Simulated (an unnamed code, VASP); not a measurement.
# NbZn16 (Cmcm) in two plane-wave programs

Aim: how closely do two programs agree when they are given the same cell, functional and k mesh? The structure shown is the start of the unnamed-code relaxation below; VASP solves that cell, so the two are compared at the walk's first step.

Program: the unnamed code. Level of theory: plane waves, with VASP 6.6.1 beside it; r2SCAN. Results are calculated unless marked as measured.

## (1) The starting structure

It takes space group Cmcm (No. 63, orthorhombic). The conventional cell has a = 7.619 Å, b = 11.290 Å, c = 11.510 Å, α = 90.00°, β = 90.00°, γ = 90.00°. Nearest to Nb lie 15 Zn at 2.75 to 2.93 Å. Nearest to Zn lie 7 Zn at 2.58 to 2.81 Å and 1 Nb at 2.86 Å. Nearest to Zn lie 8 Zn at 2.47 to 2.79 Å and 1 Nb at 2.91 Å. Zn has 12 Zn at 2.58 to 2.81 Å nearest. Nearest to Zn lie 9 Zn at 2.49 to 2.81 Å and 1 Nb at 2.79 Å. Nearest to Zn lie 9 Zn at 2.53 to 2.73 Å and 1 Nb at 2.82 Å. Farther neighbours are not listed.

## (2) the unnamed code: relaxation, r2SCAN

The unnamed code runs on its PAW soft_1 files.

The two programs are compared at the cell with which this relaxation starts, whose forces are those of its first step.

Contents of input.yaml:

```yaml
crystal:
  lattice:
    - [3.8094124, -5.6451151, 0.0]
    - [3.8094124, 5.6451151, 0.0]
    - [0.0, 0.0, 11.509792]
  atoms:
    - { symbol: Nb, position: [0.04767998, 0.95232002, 0.75] }
    - { symbol: Nb, position: [0.95232002, 0.04767998, 0.25] }
    - { symbol: Zn, position: [0.75371505, 0.64984038, 0.36594128] }
    - { symbol: Zn, position: [0.35515768, 0.98169493, 0.93124432] }
    - { symbol: Zn, position: [0.6200254, 0.3799746, 0.96742855] }
    - { symbol: Zn, position: [0.01830507, 0.64484232, 0.56875568] }
    - { symbol: Zn, position: [0.19135996, 0.48204506, 0.25] }
    - { symbol: Zn, position: [0.64984038, 0.75371505, 0.86594128] }
    - { symbol: Zn, position: [0.3799746, 0.6200254, 0.46742855] }
    - { symbol: Zn, position: [0.35015962, 0.24628495, 0.13405872] }
    - { symbol: Zn, position: [0.17552327, 0.82447673, 0.36012119] }
    - { symbol: Zn, position: [0.98169493, 0.35515768, 0.06875568] }
    - { symbol: Zn, position: [0.24628495, 0.35015962, 0.86594128] }
    - { symbol: Zn, position: [0.64484232, 0.01830507, 0.43124432] }
    - { symbol: Zn, position: [0.80864004, 0.51795494, 0.75] }
    - { symbol: Zn, position: [0.24628495, 0.35015962, 0.63405872] }
    - { symbol: Zn, position: [0.3799746, 0.6200254, 0.03257145] }
    - { symbol: Zn, position: [0.35015962, 0.24628495, 0.36594128] }
    - { symbol: Zn, position: [0.75371505, 0.64984038, 0.13405872] }
    - { symbol: Zn, position: [0.51795494, 0.80864004, 0.25] }
    - { symbol: Zn, position: [0.0, 0.0, 0.0] }
    - { symbol: Zn, position: [0.6200254, 0.3799746, 0.53257145] }
    - { symbol: Zn, position: [0.29096789, 0.70903211, 0.75] }
    - { symbol: Zn, position: [0.48204506, 0.19135996, 0.75] }
    - { symbol: Zn, position: [0.64484232, 0.01830507, 0.06875568] }
    - { symbol: Zn, position: [0.64984038, 0.75371505, 0.63405872] }
    - { symbol: Zn, position: [0.17552327, 0.82447673, 0.13987881] }
    - { symbol: Zn, position: [0.01830507, 0.64484232, 0.93124432] }
    - { symbol: Zn, position: [0.0, 0.0, 0.5] }
    - { symbol: Zn, position: [0.98169493, 0.35515768, 0.43124432] }
    - { symbol: Zn, position: [0.35515768, 0.98169493, 0.56875568] }
    - { symbol: Zn, position: [0.70903211, 0.29096789, 0.25] }
    - { symbol: Zn, position: [0.82447673, 0.17552327, 0.86012119] }
    - { symbol: Zn, position: [0.82447673, 0.17552327, 0.63987881] }
basis:
  ecutwfc: 500
  xc_grid: 2
hamiltonian:
  xc: r2scan
  pseudopotentials: { kind: paw, paw: { folder: soft_1 } }
kpoints:
  mp_grid: { grid: [6, 6, 4] }
scf:
  occupations: { method: fermi_dirac, width: 0.05 }
  max_iter: 150
output:
  forces: true
  stress: true
relax:
  f_tol: 0.01
  max_steps: 60
  cell: {}
checkpoint:
  write: "../r2scan.run"
  compress: false
  write_wavefunctions: false
  write_every: 100000
```

Command:

```bash
> dft run input.yaml --threads 4 --pin off --max-ram 6594MiB --backend cpu --events-out ev --progress --plain --runs-dir out
```

Numbers of over 12 decimals in the logs are rounded to 6 here.

The log of the run:

```text
Engine: dft, aarch64-unknown-linux-gnu
Pseudopotentials: kind: paw
Pseudopotential: Nb, paw, valence charge 13, recommended cutoff 500 eV (meta_gga), soft_1/Nb.paw
Pseudopotential: Zn, paw, valence charge 12, recommended cutoff 500 eV (meta_gga), soft_1/Zn.paw
Functional definition: r2SCAN
  parameter k0 = 0.174
  parameter k1 = 0.065
  parameter a1 = 4.9479
  exchange = r2scan_x(k0 = k0, k1 = k1, a1 = a1)
  correlation = r2scan_c
Crystal: 34 atoms, lattice volume = 495.026 Å³
Basis set: ecut = 500 eV, 12577 PW (Γ), exchange–correlation on 100×100×180 points (8 copies of the dense FFT grid, shifted against one another)
Bands: 246, of which v1, the nominal top of the filled ones, is band 205 counted from 1 (204 counted from 0)
Symmetry: 8 space group operations
Space group: Cmcm (ITA 63), of the structure as read, at distance tolerance 7.9e-5 Å
k-points: 39 of 144
Non-local potential: Nb, projectors of the file, l = 0: 3, l = 1: 2, l = 2: 2, l = 3: 1
Non-local potential: Zn, projectors of the file, l = 0: 2, l = 1: 2, l = 2: 3, l = 3: 1
PAW form: soft (Blöchl's): semilocal exchange-correlation on the pseudo side does not see the compensation charge
PAW frozen core: Nb, regenerated for the run's functional (the file was generated under x = pbe(κ = 0.804, μ = 0.219515), c = pbe(β = 0.066725))
PAW frozen core: Zn, regenerated for the run's functional (the file was generated under x = pbe(κ = 0.804, μ = 0.219515), c = pbe(β = 0.066725))
PAW one-centre angular grid: Nb, 590 points (default); XC on 160 Gauss nodes
PAW one-centre angular grid: Zn, 590 points (default); XC on 160 Gauss nodes
Initial density: superposition of atomic densities (chi_scale 0.1, normalization cell, long waves kept (reshape's long-wave potential 0.00 eV rms))
Initial wavefunctions: pseudopotential atomic-orbital guess
Functional: x = r2scan, c = r2scan; τ floored in thin density (d = 2e-4 eV/Å³)
SCF iter   1: F=—  HF=-115551.725990 eV  |F-HF|=—  |Δ(HF+E_count)|=         —  Δρ=4.54e-2  dr2=1.32e1  dr2_τ=2.00e-1  ethr=3.10e-3  ⟨swp⟩=6.0  Hψ=42335  notcnv=0  defer=476
preconditioner: auto → Kerker (q_TF=auto, 2.644 Å⁻¹)  [metal: Δε(μ)=0.019 eV  Ē_g=11.076 eV  σ=0.050 eV  W_gap=0.10  n_scr=154 (ndim 8)  ℏωp=33.6 eV  f_vac=0.000  D(μ)=8.59/eV (n_scr^D=42)]
SCF iter   2: F=—  HF=-115550.345271 eV  |F-HF|=—  |Δ(HF+E_count)|=    1.38e0  Δρ=2.56e-2  dr2=3.27e0  dr2_τ=8.25e-2  ethr=3.10e-3  ⟨swp⟩=2.0  Hψ=18946  notcnv=0  defer=1091
SCF iter   3: F=—  HF=-115550.796270 eV  |F-HF|=—  |Δ(HF+E_count)|=   4.51e-1  Δρ=1.46e-2  dr2=1.82e0  dr2_τ=1.76e-2  ethr=7.98e-4  ⟨swp⟩=2.7  Hψ=19127  notcnv=0  defer=1087
SCF iter   4: F=—  HF=-115550.897065 eV  |F-HF|=—  |Δ(HF+E_count)|=   1.01e-1  Δρ=6.70e-3  dr2=1.43e-1  dr2_τ=1.38e-3  ethr=4.44e-4  ⟨swp⟩=2.2  Hψ=17023  notcnv=0  defer=1087
SCF iter   5: F=—  HF=-115550.898839 eV  |F-HF|=—  |Δ(HF+E_count)|=   1.77e-3  Δρ=1.63e-3  dr2=2.56e-2  dr2_τ=1.90e-3  ethr=3.48e-5  ⟨swp⟩=2.0  Hψ=19228  notcnv=0  defer=1095
SCF iter   6: F=—  HF=-115550.896206 eV  |F-HF|=—  |Δ(HF+E_count)|=   2.63e-3  Δρ=9.22e-4  dr2=3.27e-3  dr2_τ=7.79e-5  ethr=6.24e-6  ⟨swp⟩=2.0  Hψ=15267  notcnv=0  defer=1095
SCF iter   7: F=—  HF=-115550.898555 eV  |F-HF|=—  |Δ(HF+E_count)|=   2.35e-3  Δρ=7.42e-4  dr2=1.61e-3  dr2_τ=5.65e-5  ethr=7.97e-7  ⟨swp⟩=2.0  Hψ=16160  notcnv=0  defer=1095
SCF iter   8: F=—  HF=-115550.898127 eV  |F-HF|=—  |Δ(HF+E_count)|=   4.27e-4  Δρ=1.97e-4  dr2=3.08e-4  dr2_τ=1.38e-5  ethr=3.94e-7  ⟨swp⟩=2.0  Hψ=16422  notcnv=0  defer=1095
SCF iter   9: F=—  HF=-115550.898167 eV  |F-HF|=—  |Δ(HF+E_count)|=   4.01e-5  Δρ=7.57e-5  dr2=3.11e-5  dr2_τ=6.45e-7  ethr=7.51e-8  ⟨swp⟩=2.4  Hψ=16538  notcnv=0  defer=1095
SCF iter  10: F=—  HF=-115550.898360 eV  |F-HF|=—  |Δ(HF+E_count)|=   1.92e-4  Δρ=3.40e-5  dr2=4.56e-6  dr2_τ=4.15e-8  ethr=7.59e-9  ⟨swp⟩=2.0  Hψ=16223  notcnv=0  defer=1095
SCF iter  11: F=—  HF=-115550.898361 eV  |F-HF|=—  |Δ(HF+E_count)|=   1.01e-6  Δρ=2.70e-5  dr2=2.53e-6  dr2_τ=2.45e-8  ethr=1.11e-9  ⟨swp⟩=2.0  Hψ=16190  notcnv=0  defer=1095
SCF iter  12: F=—  HF=-115550.898360 eV  |F-HF|=—  |Δ(HF+E_count)|=   1.74e-7  Δρ=1.06e-5  dr2=5.82e-7  dr2_τ=3.54e-9  ethr=6.17e-10  ⟨swp⟩=2.0  Hψ=16076  notcnv=0  defer=1095
SCF iter  13: F=-115550.898360 eV  HF=-115550.898361 eV  |F-HF|=4.24e-8  |Δ(HF+E_count)|=   1.67e-7  Δρ=2.75e-6  dr2=5.86e-8  dr2_τ=1.11e-9  ethr=2.44e-11  ⟨swp⟩=3.0  Hψ=35525  notcnv=0
SCF 1 converged in 13 iterations: F = -115550.898360 eV  dr2 = 5.86e-8
  greatest PAW one-centre occupation: 1.000 electrons in one spin orbital (limit 2), on the Nb atom at site 1 (counted from 0), in its partial waves of l = 0
relax step   1: F+E_penalty+E_count = -115550.89836049 eV  Δ(F+E_penalty+E_count) = +0.000e0 eV  max|allowed force component| = 4.141e-2 eV/Å  Δτ_max = 0.0000 Å  P = -0.453 GPa  Ω = 495.026 Å³  (13 SCF iters, dr2 threshold 1.00e-7 eV, accepted)
[...]
relax step   4: F+E_penalty+E_count = -115550.90799437 eV  Δ(F+E_penalty+E_count) = -9.837e-4 eV  max|allowed force component| = 7.332e-3 eV/Å  Δτ_max = 0.0136 Å  P = +0.000 GPa  Ω = 492.837 Å³  energy of the carried Pulay correction = +1.067e-3 eV  (9 SCF iters, dr2 threshold 2.61e-8 eV, accepted)
[...]
relax step   5: F+E_penalty+E_count = -115550.90690061 eV  Δ(F+E_penalty+E_count) = +1.094e-3 eV  max|allowed force component| = 7.333e-3 eV/Å  Δτ_max = 0.0000 Å  P = -0.002 GPa  Ω = 492.837 Å³  stress off target by 1.17e-2 GPa  SCF on the basis re-selected at this cell (its energy is not comparable with the rows above)  (6 SCF iters)
basis re-selected at this cell: Δ(F+E_penalty+E_count) = +1.094e-3 eV, ΔP = -0.003 GPa vs the last step (what re-selecting the basis moved, of the pressure what is left beyond the Pulay correction that the steps carried, after the strain that the cell walked since its last selection, with what the two solves' SCF thresholds leave and, on support functions, any second-order correction that the steps lacked; it is no m [...]
SCF converged after 6 iterations
Free energy (F): -115550.906901 eV
Harris-Foulkes:  -115550.906901 eV  (|F-HF|=8.73e-11)
Internal energy: -115550.843675 eV  (E = F + TS)
E sigma→0 (E₀):  -115550.875288 eV
Entropy (-TS):   -0.063226 eV (-1.860 meV/atom)
Fermi energy:    12.223291 eV
--- Per-component energies (eV) ---
  E_band       = 1536.464545
  E_kinetic    = 5442.535734
  E_local      = -56835.415756  (includes V_loc(G=0)·N_el)
  E_nonlocal   = 26496.390866
  E_hartree    = 21246.776143
  E_xc         = -2566.766904
  E_vxc        = -2116.167314  (∫ρ·V_xc dr)
  E_paw        = -67432.517126  (= ΣΔE_a)
  E_vpaw       = -14064.150805  (= ΣTr[D̂ρ^β])
  E_aug_tail   = 0.002361  (compensation charges beyond the density's cutoff)
  E_vtau       = 119.717026  (kinetic-family band-sum trace: ∫τ·v_τ [+ j·A + Jᵃ·Aᵃ] dr)
  E_ewald      = -41895.620393
  E_core_change = -6.228600  (= ΣΔE_core)
  E_smearing   = -0.063226  (= −TS)
  E_closure    = -0.000000  (closes the sum)
  Σ components = -115550.906901   (vs F -115550.906901, Δ=0.00e0)
--- Forces (eV/Å), atoms counted from 1 ---
  atom   1  Nb    -0.00000000     0.00633306    -0.00000000
  atom   2  Nb     0.00000000    -0.00633306     0.00000000
  atom   3  Zn     0.00121750    -0.00137068    -0.00733256
  atom   4  Zn     0.00125961    -0.00543085    -0.00135545
  atom   5  Zn     0.00000000     0.00409959     0.00603880
  atom   6  Zn    -0.00125961    -0.00543085     0.00135545
  atom   7  Zn    -0.00460708    -0.00273133    -0.00000000
  atom   8  Zn     0.00121750     0.00137068    -0.00733256
  atom   9  Zn    -0.00000000    -0.00409959     0.00603880
  atom  10  Zn    -0.00121750    -0.00137068     0.00733256
  atom  11  Zn     0.00000000    -0.00651381     0.00624127
  atom  12  Zn     0.00125961     0.00543085     0.00135545
  atom  13  Zn    -0.00121750     0.00137068    -0.00733256
  atom  14  Zn    -0.00125961     0.00543085    -0.00135545
  atom  15  Zn     0.00460708     0.00273133     0.00000000
  atom  16  Zn    -0.00121750     0.00137068     0.00733256
  atom  17  Zn    -0.00000000    -0.00409959    -0.00603880
  atom  18  Zn    -0.00121750    -0.00137068    -0.00733256
  atom  19  Zn     0.00121750    -0.00137068     0.00733256
  atom  20  Zn     0.00460708    -0.00273133     0.00000000
  atom  21  Zn    -0.00000000    -0.00000000     0.00000000
  atom  22  Zn     0.00000000     0.00409959    -0.00603880
  atom  23  Zn    -0.00000000     0.00430959     0.00000000
  atom  24  Zn    -0.00460708     0.00273133    -0.00000000
  atom  25  Zn    -0.00125961     0.00543085     0.00135545
  atom  26  Zn     0.00121750     0.00137068     0.00733256
  atom  27  Zn    -0.00000000    -0.00651381    -0.00624127
  atom  28  Zn    -0.00125961    -0.00543085    -0.00135545
  atom  29  Zn     0.00000000    -0.00000000     0.00000000
  atom  30  Zn     0.00125961     0.00543085    -0.00135545
  atom  31  Zn     0.00125961    -0.00543085     0.00135545
  atom  32  Zn     0.00000000    -0.00430959    -0.00000000
  atom  33  Zn     0.00000000     0.00651381     0.00624127
  atom  34  Zn    -0.00000000     0.00651381    -0.00624127
  max |Σ_I F_I| component: 4.08e-17 eV/Å
--- Stress (GPa, compression-positive) ---
       -0.011742      -0.000000       0.000000
       -0.000000      -0.005857      -0.000000
        0.000000      -0.000000       0.010483
  P = ⅓ Tr σ = -0.0024 GPa (-0.024 kbar)
--- Relaxed structure (4 steps of the walk, 4 accepted, 1 SCFs on fresh bases) ---
  F+E_penalty+E_count = -115550.90690061 eV   max|allowed force component| = 7.333e-3 eV/Å   (the final SCF, on the basis selected at the relaxed cell)
  cell:  # Å, volume = 492.8369 Å³
    - [3.811764, -5.632618, 4.677913725117829e-19]
    - [3.811764, 5.632618, 4.677913725117883e-19]
    - [1.4133889512737368e-18, 0, 11.477225]
  atoms:
    - { symbol: Nb, position: [0.047257, 0.952743, 0.750000] }
    - { symbol: Nb, position: [0.952743, 0.047257, 0.250000] }
    - { symbol: Zn, position: [0.757263, 0.650727, 0.367117] }
    - { symbol: Zn, position: [0.354985, 0.981551, 0.930852] }
    - { symbol: Zn, position: [0.619248, 0.380752, 0.966744] }
    - { symbol: Zn, position: [0.018449, 0.645015, 0.569148] }
    - { symbol: Zn, position: [0.194589, 0.479947, 0.250000] }
    - { symbol: Zn, position: [0.650727, 0.757263, 0.867117] }
    - { symbol: Zn, position: [0.380752, 0.619248, 0.466744] }
    - { symbol: Zn, position: [0.349273, 0.242737, 0.132883] }
    - { symbol: Zn, position: [0.176739, 0.823261, 0.359950] }
    - { symbol: Zn, position: [0.981551, 0.354985, 0.069148] }
    - { symbol: Zn, position: [0.242737, 0.349273, 0.867117] }
    - { symbol: Zn, position: [0.645015, 0.018449, 0.430852] }
    - { symbol: Zn, position: [0.805411, 0.520053, 0.750000] }
    - { symbol: Zn, position: [0.242737, 0.349273, 0.632883] }
    - { symbol: Zn, position: [0.380752, 0.619248, 0.033256] }
    - { symbol: Zn, position: [0.349273, 0.242737, 0.367117] }
    - { symbol: Zn, position: [0.757263, 0.650727, 0.132883] }
    - { symbol: Zn, position: [0.520053, 0.805411, 0.250000] }
    - { symbol: Zn, position: [0, 0, 0] }
    - { symbol: Zn, position: [0.619248, 0.380752, 0.533256] }
    - { symbol: Zn, position: [0.290770, 0.709230, 0.750000] }
    - { symbol: Zn, position: [0.479947, 0.194589, 0.750000] }
    - { symbol: Zn, position: [0.645015, 0.018449, 0.069148] }
    - { symbol: Zn, position: [0.650727, 0.757263, 0.632883] }
    - { symbol: Zn, position: [0.176739, 0.823261, 0.140050] }
    - { symbol: Zn, position: [0.018449, 0.645015, 0.930852] }
    - { symbol: Zn, position: [0, 0, 0.500000] }
    - { symbol: Zn, position: [0.981551, 0.354985, 0.430852] }
    - { symbol: Zn, position: [0.354985, 0.981551, 0.569148] }
    - { symbol: Zn, position: [0.709230, 0.290770, 0.250000] }
    - { symbol: Zn, position: [0.823261, 0.176739, 0.859950] }
    - { symbol: Zn, position: [0.823261, 0.176739, 0.640050] }
```

Run time: 14 min. Hardware: 4 threads of Arm Neoverse V2, shared host; peak memory 5.7 GiB.

Reading the cycles: dr2 is the Hartree energy of the density residual (eV), the measure of convergence; HF is the Harris–Foulkes estimate of the energy, which meets the free energy F at convergence.

(Continued in part 2 of 2.)

[Lines on the potential files, build, host, timing and source positions are cut from VASP's logs without a mark.]

[Logs are printed without paths, hosts, clocks, repeated set-up lines and the standing remarks that a program may print on its own settings, such as how far it seeks lower states.]

[Hosts, paths, dates, database ids (printed as entryN), source tags and the programs' standing remarks are cut or masked in the printed files.]

[VASP runs that did not converge can be left out without a line of their own.]
